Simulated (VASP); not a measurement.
# Li (Im-3m) in VASP: further runs, part 2 of 2

VASP 6.6.1. The steps go on from the part before.

## Step 3: Single point, PBE (volume scaled by 1.06)

Input file INCAR:

```
PREC = Accurate
ENCUT = 520
EDIFF = 1E-7
ISMEAR = -1
SIGMA = 0.05
LREAL = F
LASPH = T
NELM = 100
ALGO = Fast
ISIF = 2
LWAVE = F
LCHARG = F
GGA = PE
NBANDS = 8
```

Input file KPOINTS:

```
Automatic mesh
0
Gamma
  11 11 11
```

Input file POSCAR:

```
Li
1.0
   -1.7890636389      1.7890636389      1.7890636389
    1.7890636389     -1.7890636389      1.7890636389
    1.7890636389      1.7890636389     -1.7890636389
Li
1
Direct
    0.0000000000      0.0000000000      0.0000000000
```

Potentials or basis: VASP PAW PBE potentials, release 64 (Li_sv).

Launch:

```
cat potpaw_PBE.64/Li_sv/POTCAR > POTCAR
mpirun -np 1 vasp_std > vasp.out
```

OUTCAR:

```text
PREC = Accurate
   ENCUT = 520
   EDIFF = 1E-7
   ISMEAR = -1
   LREAL = F
   LASPH = T
   NELM = 100
   ISIF = 2
   GGA = PE

 ion  position               nearest neighbor table
   1  0.000  0.000  0.000-

  LATTYP: Found a body centered cubic cell.
 ALAT       =     3.5781272778

  Lattice vectors:

 A1 = (  -1.7890636389,   1.7890636389,   1.7890636389)
 A2 = (   1.7890636389,  -1.7890636389,   1.7890636389)
 A3 = (   1.7890636389,   1.7890636389,  -1.7890636389)

Analysis of symmetry for initial positions (statically):
=====================================================================
 Subroutine PRICEL returns:
 Original cell was already a primitive cell.

 Routine SETGRP: Setting up the symmetry group for a
 body centered cubic supercell.

 Subroutine GETGRP returns: Found 48 space group operations
 (whereof 48 operations were pure point group operations)
 out of a pool of 48 trial point group operations.

The static configuration has the point symmetry O_h .

Analysis of symmetry for dynamics (positions and initial velocities):
=====================================================================
 Subroutine PRICEL returns:
 Original cell was already a primitive cell.

 Routine SETGRP: Setting up the symmetry group for a
 body centered cubic supercell.

 Subroutine GETGRP returns: Found 48 space group operations
 (whereof 48 operations were pure point group operations)
 out of a pool of 48 trial point group operations.

The dynamic configuration has the point symmetry O_h .

 Subroutine INISYM returns: Found 48 space group operations
 (whereof 48 operations are pure point group operations),
 and found     1 'primitive' translations

----------------------------------------------------------------------------------------

                                     Primitive cell

[... 103 lines left out ...]
   ISMEAR =    -1;   SIGMA  =   0.05  broadening in eV -4-tet -1-fermi 0-gaus
   EFERMI_NEDOS =   21; number of points for ismear=-14 and -15
   IALGO  =     68    algorithm
   IMIX   =      4    mixing-type and parameters
     AMIX     =   0.40;   BMIX     =  1.00
     AMIX_MAG =   1.60;   BMIX_MAG =  1.00
  volume/ion in A,a.u.               =      22.91       154.57
  Fermi-wavevector in a.u.,A,eV,Ry     =   0.831386  1.571092  9.404387  0.691203
  Thomas-Fermi vector in A             =   1.944264
   LORBIT       =      0    0 simple, 1 ext, 2 COOP (PROOUT), +10 PAW based schemes
   GGA     = PE    functional components
   LHFCALC =     F    Hartree Fock is set to
   AEXX    =    0.0000 exact exchange contribution
   IVDW    =     0    specifies the selected vdW correction
   LEPSILON=     F    determine dielectric tensor
   LRPA    =     F    only Hartree local field effects (RPA)
 non-spin polarized calculation
 RMM-DIIS sequential band-by-band and
  energy-cutoff  :      520.00
  volume of cell :       22.91
 maximum number of plane-waves:       629
   NGX = 11   NGY = 11   NGZ = 11

 number of electron       3.0000006 magnetization

 Free energy of the ion-electron system (eV)
  ---------------------------------------------------
  ext. energy  EPLUGINS =         0.00000000
  ---------------------------------------------------
  free energy    TOTEN  =        -1.89778510 eV

  energy without entropy =       -1.89409137  energy(sigma->0) =       -1.89593823

 E-fermi :   0.3203     XC(G=0):  -6.7537

 val. band max:        0.2778358459   @ k =  -0.3636   0.4545   0.0909
 cond. band min:       0.3323568787   @ k =   0.4545   0.0000   0.0000
 fundamental gap:      0.0545210328
 Fermi energy:         0.3202857394

 k-point     1 :       0.0000    0.0000    0.0000
  band No.  band energies     occupation
      1     -46.4426      2.00000
      2      -3.0960      2.00000
      3      13.6777      0.00000
      4      13.6777      0.00000
      5      13.6777      0.00000
      6      18.2075      0.00000
      7      18.2075      0.00000
      8      18.2075      0.00000
[... 243 lines left out ...]
 k-point    24 :       0.3636    0.1818    0.0909
  band No.  band energies     occupation
      1     -46.4302      2.00000
      2       1.4805      0.00000
      3       3.2922      0.00000
      4       6.5105      0.00000
      5       8.7153      0.00000
      6      18.2179      0.00000
      7      19.0943      0.00000
      8      22.2502      0.00000

 [... further k-points ...]
[... 5 lines left out ...]
  --------------------------------------------------------------------------------------
  -------------------------------------------------------------------------------------
  Total       -0.2078887     -0.2078887     -0.2078887      0.0000000     -0.0000000     -0.0000000
  in kB      -14.5413327    -14.5413327    -14.5413327      0.0000000     -0.0000000     -0.0000000
  external PRESSURE =     -14.5413327 kB  Pullay stress =       0.0000000 kB

 VOLUME and BASIS-vectors are now :
 -----------------------------------------------------------------------------
  energy-cutoff  :      520.00
  volume of cell :       22.91
      direct lattice vectors                 reciprocal lattice vectors
    -1.789063639  1.789063639  1.789063639     0.000000000  0.279475805  0.279475805
     1.789063639 -1.789063639  1.789063639     0.279475805  0.000000000  0.279475805
     1.789063639  1.789063639 -1.789063639     0.279475805  0.279475805  0.000000000

 POSITION                                       TOTAL-FORCE (eV/Angst)
 -----------------------------------------------------------------------------------
      0.00000      0.00000      0.00000         0.000000     -0.000000      0.000000
 -----------------------------------------------------------------------------------
    total drift:                               -0.000000      0.000000     -0.000000

  FREE ENERGIE OF THE ION-ELECTRON SYSTEM (eV)
  ---------------------------------------------------
  free  energy   TOTEN  =        -1.8977851028 eV

  energy  without entropy=       -1.8940913662  energy(sigma->0) =       -1.89593823
```

stdout:

```text
POSCAR found type information on POSCAR Li
 POSCAR found :  1 types and       1 ions
 scaLAPACK will be used
 LDA part: xc-table for (Slater+PW92), standard interpolation
 POSCAR, INCAR and KPOINTS ok, starting setup
 FFT: planning ... GRIDC
 FFT: planning ... GRID_SOFT
 FFT: planning ... GRID
 WAVECAR not read
 entering main loop
```

Wall time 7.2 s (1 thread of Intel Xeon Platinum 8259CL at 2.50GHz (Skylake/Cascade Lake), shared host); peak memory 0.13 GiB.

What came out:

```yaml
Free_energy: -1.8978 eV
Band_gap_on_the_k_mesh: none (metal or under the smearing width)
```

Caveat: the cutoff is under 1.25 times the usual one of these potentials, so pressure, stress and relaxed cells hold a basis-set (Pulay) error.

## Step 4: Single point, PBE (cell strained at random at fixed volume)

Input file INCAR:

```
SYSTEM = Li
PREC = Accurate
ENCUT = 520
EDIFF = 1E-6
ISMEAR = -1
SIGMA = 0.05
LREAL = .FALSE.
LASPH = .TRUE.
NELM = 100
ALGO = Normal
ISIF = 2
LWAVE = .FALSE.
LCHARG = .FALSE.
GGA = PE
NBANDS = 8
```

Input file KPOINTS:

```
Automatic mesh
0
G
  11 11 11
  0 0 0
```

Input file POSCAR:

```
Li
1.0
   -1.7332860000      1.7666670000      1.7352000000
    1.7283880000     -1.7909380000      1.7545730000
    1.7431780000      1.8008300000     -1.7594710000
Li
1
Direct
   -0.0115750000      0.0084400000     -0.0235300000
```

Launch:

```
cat potpaw_PBE.64/Li_sv/POTCAR > POTCAR
mpirun -np 1 vasp_std > vasp.out
```

Run time: 50 s. Hardware: 1 thread of Intel Xeon Platinum 8259CL at 2.50GHz (Skylake/Cascade Lake), shared host; peak memory 0.2 GiB.

The run converged. Its results:

* Free energy: -1.9063 eV
* Band gap on the k mesh: none (metal or under the smearing width)

Levels at points of the mesh, in eV from the Fermi level:
```
           k point  band 1  band 2  band 3  band 4  band 5  band 6
(0.00, 0.00, 0.00)  -46.67   -3.50   13.74   13.98   14.02   18.25
```

Caveat: the cutoff is under 1.25 times the usual one of these potentials, so pressure, stress and relaxed cells hold a basis-set (Pulay) error.

## Step 5: The runs side by side

```tsv
cell	gap on the mesh (eV)
volume scaled by 1.04	none
volume scaled by 1.06	none
cell strained at random at fixed volume	none
```

Alike in all rows: task single point; level PBE; potentials or basis VASP PAW PBE potentials, release 64 (Li_sv); no spin polarisation; k mesh 11 × 11 × 11; cutoff (eV) 520; smearing fermi-dirac 0.05 eV.

Caveats: the cutoff is under 1.25 times the usual one of these potentials, so pressure, stress and relaxed cells hold a basis-set (Pulay) error.

Absolute energies hang on the potentials; compare differences alone.
